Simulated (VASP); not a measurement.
# In with rev-vdW-DF2: from relaxation to properties

Wanted: the relaxed cell of In and its properties. The steps: full relaxation (rev-vdW-DF2), second relaxation, density, ELF and potential (rev-vdW-DF2), band structure (rev-vdW-DF2), total and projected DOS (rev-vdW-DF2) and field gradients at the nuclei (rev-vdW-DF2). The start is a cell from a database of measured crystal structures.

Calculated with VASP 6.6.1; rev-vdW-DF2; plane waves and PAW (In_d).

**1. Set-up**

Before any relaxation, the start is as follows. It takes space group I4/mmm (No. 139, tetragonal). Conventional cell: a = 3.251 Å, b = 3.251 Å, c = 4.947 Å, α = 90.00°, β = 90.00°, γ = 90.00°. Nearest to In lie 12 In at 3.25 to 3.38 Å.

**2. Full relaxation (rev-vdW-DF2)**

Properties are meant for the cell that this level of theory prefers, so cell and atoms are relaxed first (ISIF = 3) until forces and stress are small; EDIFFG sets the threshold. rev-vdW-DF2 revises the exchange of vdW-DF2 for solids. LUSE_VDW switches on a nonlocal correlation term for dispersion.

INCAR reads:

```
SYSTEM = In
PREC = Accurate
ENCUT = 400
EDIFF = 1E-06
NELM = 100
ISMEAR = 1
SIGMA = 0.2
LREAL = .FALSE.
ALGO = Normal
GGA = MK
AGGAC = 0
LUSE_VDW = .TRUE.
PARAM1 = 0.1234
PARAM2 = 0.711357
ZAB_VDW = -1.8867
LASPH = .TRUE.
NBANDS = 12
LORBIT = 11
LWAVE = .FALSE.
LCHARG = .FALSE.
KPAR = 2
IBRION = 2
NSW = 60
ISIF = 3
EDIFFG = -0.01
```

POSCAR reads:

```
In
1.0
   -1.6254700000      1.6254700000      2.4737000000
    1.6254700000     -1.6254700000      2.4737000000
    1.6254700000      1.6254700000     -2.4737000000
In
1
Direct
    0.0000000000      0.0000000000      0.0000000000
```

KPOINTS reads:

```
Automatic mesh
0
Gamma
10 10 10
0 0 0
```

PAW data sets: In_d (PBE family, release 64).

Launch:

```bash
mpirun -np 2 vasp_std
```

What it wrote:

```text
[banner, memory and clock lines left out]
running    2 mpi-ranks, on    1 nodes
 distrk:  each k-point on    1 cores,    2 groups
 distr:  one band on    1 cores,    1 groups

 POSCAR found type information on POSCAR In
 POSCAR found :  1 types and       1 ions
|                                                                             |
|               ----> ADVICE to this user running VASP <----                  |
|                                                                             |
|     You have switched on vdW-DFT.                                           |
|     This routine was written and supplied by Jiri Klimes. We recommend      |
|     that you carefully read and cite the following publications:            |
|       J. Klimes, D.R. Bowler, A. Michelides                                 |
|          J. Phys.: Cond Matt. 22 022201 (2010)                              |
|       J. Klimes, D.R. Bowler, A. Michelides                                 |
|          Phys. Rev. B. 83, 195131 (2011)                                    |
|     and references therein.                                                 |
|                                                                             |

|                                                                             |
|               ----> ADVICE to this user running VASP <----                  |
|                                                                             |
|     You enforced a specific xc type in the INCAR file but a different       |
|     [... a line on the potential file left out ...]
|     I HOPE YOU KNOW WHAT YOU ARE DOING!                                     |
|                                                                             |

 LDA part: xc-table for (Slater+PW92), standard interpolation
 POSCAR, INCAR and KPOINTS ok, starting setup
 FFT: planning ... GRIDC
 FFT: planning ... GRID_SOFT
 FFT: planning ... GRID
 WAVECAR not read
 entering main loop
       N       E                     dE             d eps       ncg     rms          rms(c)
DAV:   1     0.752083600056E+02    0.75208E+02   -0.54072E+03  2516   0.115E+03
DAV:   2     0.364907602308E+01   -0.71559E+02   -0.69796E+02  2552   0.267E+02
DAV:   3     0.268273763342E+00   -0.33808E+01   -0.33710E+01  2992   0.602E+01
DAV:   4     0.188753922258E+00   -0.79520E-01   -0.79502E-01  3168   0.901E+00
DAV:   5     0.185501082914E+00   -0.32528E-02   -0.32526E-02  3344   0.159E+00    0.209E+00
DAV:   6     0.211735956250E+00    0.26235E-01   -0.41720E-02  3120   0.416E+00    0.102E+00
DAV:   7     0.216819725227E+00    0.50838E-02   -0.11706E-02  3476   0.201E+00    0.259E-01
DAV:   8     0.217233306558E+00    0.41358E-03   -0.83856E-04  3024   0.488E-01    0.280E-02
DAV:   9     0.217227754808E+00   -0.55518E-05   -0.15396E-05  3484   0.516E-02    0.168E-02
DAV:  10     0.217225417349E+00   -0.23375E-05   -0.26279E-06  2752   0.149E-02    0.166E-03
DAV:  11     0.217225397110E+00   -0.20239E-07   -0.45097E-08  1676   0.259E-03
   1 F= 0.21722540E+00 E0= 0.21709821E+00  d E =0.217225E+00
 curvature:   0.00 expect dE= 0.000E+00 dE for cont linesearch  0.000E+00
 trial: gam= 0.00000 g(F)=  0.305E-62 g(S)=  0.103E-01 ort = 0.000E+00 (trialstep = 0.100E+01)
 search vector abs. value=  0.103E-01
 bond charge predicted
       N       E                     dE             d eps       ncg     rms          rms(c)
DAV:   1     0.108391691252E+00   -0.10883E+00   -0.27207E+00  3088   0.299E+01    0.183E+00
DAV:   2     0.189673265934E+00    0.81282E-01   -0.16569E-01  2992   0.804E+00    0.810E-01
DAV:   3     0.208372511216E+00    0.18699E-01   -0.39305E-02  3752   0.415E+00    0.249E-01
DAV:   4     0.209802484292E+00    0.14300E-02   -0.32624E-03  3128   0.102E+00    0.968E-02
DAV:   5     0.209820791537E+00    0.18307E-04   -0.32082E-04  3704   0.261E-01    0.702E-02
DAV:   6     0.209815968832E+00   -0.48227E-05   -0.13618E-05  2892   0.382E-02    0.451E-03
DAV:   7     0.209816982739E+00    0.10139E-05   -0.21582E-06  2552   0.281E-02    0.259E-03
DAV:   8     0.209816987303E+00    0.45634E-08   -0.15070E-07  1452   0.506E-03
   2 F= 0.20981699E+00 E0= 0.20961589E+00  d E =-.740841E-02
[...]
3 F= 0.20802474E+00 E0= 0.20794063E+00  d E =-.920066E-02
[...]
4 F= 0.20501173E+00 E0= 0.20491021E+00  d E =-.301300E-02
[...]
5 F= 0.20460593E+00 E0= 0.20457749E+00  d E =-.341880E-02
 curvature:  -1.08 expect dE=-0.142E-04 dE for cont linesearch -0.648E-05
 ZBRENT: extrapolating
 opt :   1.7216  next Energy=     0.204600 (dE=-0.342E-02)
 bond charge predicted
       N       E                     dE             d eps       ncg     rms          rms(c)
DAV:   1     0.204420266238E+00   -0.18595E-03   -0.50679E-03  3084   0.106E+00    0.761E-02
DAV:   2     0.204552070861E+00    0.13180E-03   -0.22933E-04  2960   0.313E-01    0.371E-02
DAV:   3     0.204591539858E+00    0.39469E-04   -0.62187E-05  3688   0.184E-01    0.133E-02
DAV:   4     0.204593535058E+00    0.19952E-05   -0.58299E-06  3128   0.465E-02    0.485E-03
DAV:   5     0.204593510093E+00   -0.24965E-07   -0.44667E-07  1380   0.110E-02
   6 F= 0.20459351E+00 E0= 0.20457344E+00  d E =-.343123E-02
 curvature:  -1.00 expect dE=-0.448E-05 dE for cont linesearch -0.319E-05
 trial: gam=-0.01816 g(F)=  0.384E-59 g(S)=  0.447E-05 ort = 0.123E-03 (trialstep = 0.126E+01)
 search vector abs. value=  0.158E-05
 reached required accuracy - stopping structural energy minimisation
```

The job ended after 64 s (2 MPI ranks of Intel Xeon 6975P-C (Granite Rapids), shared host; peak memory 0.53 GiB).

The logs omit lines about the potential files and the build; timing stands in the text.

From OUTCAR (step 2):

```text
ion  position               nearest neighbor table
   1  0.000  0.000  0.000-

  LATTYP: Found a body centered tetragonal cell.
 ALAT       =     3.2509400000
 C/A-ratio  =     1.5218367611

 Subroutine GETGRP returns: Found 16 space group operations
 (whereof 16 operations were pure point group operations)

The static configuration has the point symmetry D_4h.

 Found    102 irreducible k-points:

   k-points           NKPTS =    102   k-points in BZ     NKDIM =    102   number of bands    NBANDS=     12

   dimension x,y,z NGX =    24 NGY =   24 NGZ =   24
   dimension x,y,z NGXF=    48 NGYF=   48 NGZF=   48

   ENCUT  =  400.0 eV  29.40 Ry    5.42 a.u.   5.51  5.51  5.51*2*pi/ulx,y,z

   NELECT =      13.0000    total number of electrons

 k-points in reciprocal lattice and weights: Automatic mesh
   0.00000000  0.00000000  0.00000000       0.001
   0.10000000  0.00000000 -0.00000000       0.008
   0.20000000  0.00000000 -0.00000000       0.008
   0.30000000  0.00000000  0.00000000       0.008
   0.40000000  0.00000000  0.00000000       0.008
   0.50000000  0.00000000 -0.00000000       0.004
   0.10000000  0.10000000 -0.00000000       0.008
   0.20000000  0.10000000 -0.00000000       0.016
   0.30000000  0.10000000 -0.00000000       0.016
[...]
-0.40000000 -0.40000000  0.40000000       0.002
   0.50000000  0.50000000  0.50000000       0.001

 average (electrostatic) potential at core
       1 -94.0099

 E-fermi :   7.1450

 k-point     1 :       0.0000    0.0000    0.0000
  band No.  band energies     occupation
    ...
      2      -7.3964      2.00000
      3      -7.3964      2.00000
      4      -7.2394      2.00000
      5      -7.2310      2.00000
      6      -2.2302      2.00000
      7      17.4875      0.00000
      8      17.4875      0.00000
      9      17.5024      0.00000
     10      18.8289      0.00000
     11      21.0787      0.00000
    ...

 k-point     2 :       0.1000    0.0000   -0.0000
  band No.  band energies     occupation
    ...
      2      -7.3849      2.00000
      3      -7.3809      2.00000
      4      -7.2402      2.00000
      5      -7.2325      2.00000
      6      -2.0145      2.00000
      7      15.2548      0.00000
      8      17.1404      0.00000
      9      17.1492      0.00000
     10      18.5596      0.00000
     11      21.7011      0.00000
    ...

 k-point     3 :       0.2000    0.0000   -0.0000
  band No.  band energies     occupation
    ...
      2      -7.3624      2.00000
      3      -7.3569      2.00000
      4      -7.2238      2.00000
      5      -7.2192      2.00000
      6      -1.3598      2.00000
      7      11.8900      0.00000
      8      16.4723      0.00000
      9      16.5154      0.00000
     10      18.4406      0.00000
     11      21.7109      0.00000
    ...

Total vdW correction in eV:      2.2072362

  Total        0.0047226      0.0047226     -0.0069376      0.0000000      0.0000000      0.0000000
  in kB        0.2838721      0.2838721     -0.4170103      0.0000000      0.0000000      0.0000000
  external PRESSURE =       0.0502446 kB  Pullay stress =       0.0000000 kB

  energy-cutoff  :      400.00
  volume of cell :       26.65
      direct lattice vectors                 reciprocal lattice vectors
    -1.673150083  1.673150083  2.380360947     0.000000000  0.298837507  0.210052177
     1.673150083 -1.673150083  2.380360947     0.298837507  0.000000000  0.210052177
     1.673150083  1.673150083 -2.380360947     0.298837507  0.298837507  0.000000000

 POSITION                                       TOTAL-FORCE (eV/Angst)
 -----------------------------------------------------------------------------------
      1.67315      1.67315     -2.38036         0.000000     -0.000000      0.000000
 -----------------------------------------------------------------------------------
    total drift:                                0.000000      0.000000     -0.000000

  FREE ENERGIE OF THE ION-ELECTRON SYSTEM (eV)
  ---------------------------------------------------
  free  energy   TOTEN  =         0.2045935101 eV

  energy  without entropy=        0.2045332848  energy(sigma->0) =        0.20457344

Total vdW correction in eV:      2.2072357

 reached required accuracy - stopping structural energy minimisation

 total charge
# of ion       s       p       d       tot
------------------------------------------
    1        1.009   0.484   9.848  11.341

[... 3 further parts left out ...]
```

This run has no spin polarisation. Its electron count is odd, so without a moment it is a metal by construction. The k-mesh is coarse for a metal. The PAW data sets were made with PBE, which is usual practice but a small mismatch for other functionals. The run keeps the 16 symmetry operations of its start, so it cannot find a distortion of lower symmetry.

Relaxation path:

```csv
step,energy less that of the first step (eV),largest force (eV/Å),pressure (GPa),volume (Å³)
1,0.0000,0.0000,0.95,26.14
2,-0.0074,0.0000,-0.05,26.73
3,-0.0092,0.0000,-0.69,27.15
4,-0.0122,0.0000,-0.25,26.82
5,-0.0126,0.0000,0.02,26.68
6,-0.0126,0.0000,0.01,26.65
```

```csv
"conventional cell, symmetrised",before,after,change
a (Å),3.251,3.346,+2.9 %
b (Å),3.251,3.346,+2.9 %
c (Å),4.947,4.761,-3.8 %
volume (Å³/atom),26.14,26.65,+2.0 %
```

Final coordinates:

```cif
data_structure
_symmetry_space_group_name_H-M 'P 1'
_symmetry_Int_Tables_number 1
_cell_length_a 3.3563
_cell_length_b 3.3563
_cell_length_c 3.3563
_cell_angle_alpha 120.198
_cell_angle_beta 120.198
_cell_angle_gamma 89.658
_cell_volume 26.65
loop_
_atom_site_label
_atom_site_type_symbol
_atom_site_fract_x
_atom_site_fract_y
_atom_site_fract_z
_atom_site_occupancy
In1 In 0.00000 0.00000 0.00000 1
```

Numbers from this step:

| Quantity | Value |
| --- | --- |
| electrons | 13 |
| bands | 12 |
| irreducible k-points | 102 |
| symmetry operations | 16 |
| free energy (TOTEN) | 0.2046 eV |
| Fermi energy | 7.145 eV |
| pressure | 0.005024 GPa |
| metallic | yes |
| SCF cycles over all ionic steps | 44 |

It ends with forces that vanish by symmetry and a pressure of 0.01 GPa. The volume lies +2.0 % from that of the database's start.

(Continued in part 2 of 3.)

[Lines on the potential files, build, host, timing and source positions are cut from VASP's logs without a mark.]

[Logs are printed without paths, hosts, clocks, repeated set-up lines and the standing remarks that a program may print on its own settings, such as how far it seeks lower states.]

[Hosts, paths, dates, database ids (printed as entryN), source tags and the programs' standing remarks are cut or masked in the printed files.]

[A measured line is paired with the nearest computed mode of its activity, which favours agreement.]

[In band tables of VASP the shares of atoms and orbitals are scaled to a sum of 1 inside the atoms' spheres.]
